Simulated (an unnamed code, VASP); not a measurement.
# Al5HO8 (P6_3mc): VASP beside the unnamed code, part 3 of 3

One calculation is typed for both programs; each brings its own data sets. How far apart do they land? Of the first pair: The structure shown is the start of the unnamed-code relaxation below; VASP solves that cell, so the two are compared at the walk's first step.

VASP 6.6.1 and the unnamed code.

So far. Step 3 (VASP: single point, PBEsol, start cell, pair 1): The run ends at a pressure of 2.67 GPa, with forces up to 0.71 eV/Å.

## Step 6: VASP: single point, PBEsol, relaxed cell, pair 2

Level of this step: PBEsol; plane waves and PAW (Al, H, O) (VASP).

The same cell, functional, mesh and smearing now go to VASP, with its own data sets.

INCAR reads:

```
SYSTEM = Al5HO8
PREC = Accurate
ENCUT = 600
EDIFF = 1E-06
NELM = 120
ISMEAR = -1
SIGMA = 0.01
LREAL = .FALSE.
ALGO = Normal
GGA = PS
NBANDS = 84
LORBIT = 11
LWAVE = .FALSE.
LCHARG = .FALSE.
ISIF = 2
LASPH = .TRUE.
GGA_COMPAT = .FALSE.
EFERMI = MIDGAP
KPAR = 4
```

POSCAR reads:

```
Al5HO8
1.0
    5.5935799611      0.0000000290      0.0000000000
   -2.7967900057      4.8441823299      0.0000000000
    0.0000000000      0.0000000000      8.7572925231
Al H O
10 2 16
Direct
    0.1657351865      0.3314703729      0.3657760377
    0.6685296271      0.8342648135      0.3657760377
    0.1657351865      0.8342648135      0.3657760377
    0.8342648135      0.6685296271      0.8657760377
    0.3314703729      0.1657351865      0.8657760377
    0.8342648135      0.1657351865      0.8657760377
    0.6666666667      0.3333333333      0.1585970604
    0.3333333333      0.6666666667      0.6585970604
    0.3333333333      0.6666666667      0.0461604072
    0.6666666667      0.3333333333      0.5461604072
    0.0000000000      0.0000000000      0.0993580366
    0.0000000000      0.0000000000      0.5993580366
    0.0000000000      0.0000000000      0.9856835023
    0.0000000000      0.0000000000      0.4856835023
    0.5149018485      0.0298036971      0.0011447904
    0.9701963029      0.4850981515      0.0011447904
    0.5149018485      0.4850981515      0.0011447904
    0.4850981515      0.9701963029      0.5011447904
    0.0298036971      0.5149018485      0.5011447904
    0.4850981515      0.5149018485      0.5011447904
    0.8341859325      0.1658140675      0.2625161204
    0.8341859325      0.6683718650      0.2625161204
    0.3316281350      0.1658140675      0.2625161204
    0.1658140675      0.8341859325      0.7625161204
    0.1658140675      0.3316281350      0.7625161204
    0.6683718650      0.8341859325      0.7625161204
    0.3333333333      0.6666666667      0.2539543778
    0.6666666667      0.3333333333      0.7539543778
```

KPOINTS reads:

```
Automatic mesh
0
Gamma
6 6 3
0 0 0
```

Potentials, in the order of the species: Al, H and O (PBE family, release 64).

On the command line:

```bash
$ mpirun -np 4 vasp_std
```

Output:

```text
[banner, memory and clock lines left out]
running    4 mpi-ranks, on    1 nodes
[...]
[... a notice as in an earlier step ...]

 [... a notice as in an earlier step ...]

 LDA part: xc-table for (Slater+PW92), standard interpolation
 POSCAR, INCAR and KPOINTS ok, starting setup
[...]
entering main loop
       N       E                     dE             d eps       ncg     rms          rms(c)
DAV:   1     0.711610777817E+03    0.71161E+03   -0.72975E+04  2352   0.162E+03
DAV:   2    -0.183565657149E+03   -0.89518E+03   -0.86543E+03  2864   0.328E+02
DAV:   3    -0.231881358792E+03   -0.48316E+02   -0.48074E+02  2832   0.794E+01
DAV:   4    -0.232405082714E+03   -0.52372E+00   -0.52256E+00  2800   0.908E+00
[...]
DAV:  13    -0.211678533177E+03   -0.14131E-05   -0.58815E-05  2800   0.283E-02    0.851E-03
DAV:  14    -0.211678532275E+03    0.90191E-06   -0.12092E-05  2760   0.142E-02    0.489E-03
DAV:  15    -0.211678532570E+03   -0.29496E-06   -0.11921E-06  1760   0.513E-03
   1 F= -.21167853E+03 E0= -.21167853E+03  d E =0.000000E+00
```

From OUTCAR (step 6):

```text
  Total       -0.2556799     -0.2556799     -0.2930141      0.0000000      0.0000000      0.0000000
  in kB       -1.7263429     -1.7263429     -1.9784216      0.0000000      0.0000000      0.0000000
  external PRESSURE =      -1.8103691 kB  Pullay stress =       0.0000000 kB

 POSITION                                       TOTAL-FORCE (eV/Angst)
 -----------------------------------------------------------------------------------
     -0.00000      1.60570      3.20321        -0.000000      0.004868      0.012410
      1.40621      4.04133      3.20321        -0.004216     -0.002434      0.012410
     -1.40621      4.04133      3.20321         0.004216     -0.002434      0.012410
      2.79679      3.23848      7.58185         0.000000     -0.004868      0.012410
      1.39058      0.80285      7.58185         0.004216      0.002434      0.012410
      4.20300      0.80285      7.58185        -0.004216      0.002434      0.012410
      2.79679      1.61473      1.38888        -0.000000      0.000000     -0.017111
     -0.00000      3.22945      5.76753        -0.000000      0.000000     -0.017111
     -0.00000      3.22945      0.40424        -0.000000      0.000000      0.014025
      2.79679      1.61473      4.78289        -0.000000      0.000000      0.014025
      0.00000      0.00000      0.87011        -0.000000      0.000000      0.072273
      0.00000      0.00000      5.24875        -0.000000      0.000000      0.072273
      0.00000      0.00000      8.63192        -0.000000      0.000000     -0.062594
      0.00000      0.00000      4.25327        -0.000000      0.000000     -0.062594
[...]
-----------------------------------------------------------------------------------
    total drift:                               -0.000000     -0.000000      0.001469

  FREE ENERGIE OF THE ION-ELECTRON SYSTEM (eV)
  ---------------------------------------------------
  free  energy   TOTEN  =      -211.6785325699 eV

  energy  without entropy=     -211.6785325699  energy(sigma->0) =     -211.67853257

[... 1 part as in an earlier step ...]

[... 2 further parts left out ...]
[key lines of the parts left out:]
E-fermi :   8.2394
```

The run ends at a pressure of -0.18 GPa, with forces up to 0.072 eV/Å.

## Step 7: Side by side

What differs besides the data sets and the points named for the pairs above, as far as they apply: the cutoff is 420 eV in the unnamed code and 600 eV in VASP; the unnamed code's pressure holds a Pulay correction, VASP's none. Total energies have different zeros and are not compared.

The two programs side by side:

```tsv
quantity	unnamed code	VASP	difference
pressure (GPa)	0.00	-0.18	+0.19
gap on the k mesh (eV)	4.924	4.928	-0.004
```

The largest component of a force difference here is 73 meV/Å. A gap on the mesh is an upper bound, since the band edges may lie between its points.

## Step 8: Results

| Quantity | Value |
| --- | --- |
| r.m.s. force difference (single point, PBEsol, start cell, pair 1) | 20 meV/Å |
| r.m.s. force difference (single point, PBEsol, relaxed cell, pair 2) | 17 meV/Å |

What this shows: The r.m.s. force difference is 20 meV/Å (single point, PBEsol, start cell, pair 1), beyond the 12 meV/Å picked in this series as the mark of a large difference. What causes the difference of the single point, PBEsol, start cell, pair 1 pair stays open here. What causes the difference of the single point, PBEsol, relaxed cell, pair 2 pair stays open here. Such differences can come from data sets, numerical settings and the points named under the comparisons, not from the functional's error against experiment.

[Lines on the potential files, build, host, timing and source positions are cut from VASP's logs without a mark.]

[Logs are printed without paths, hosts, clocks, repeated set-up lines and the standing remarks that a program may print on its own settings, such as how far it seeks lower states.]

[Hosts, paths, dates, database ids (printed as entryN), source tags and the programs' standing remarks are cut or masked in the printed files.]

[VASP runs that did not converge can be left out without a line of their own.]
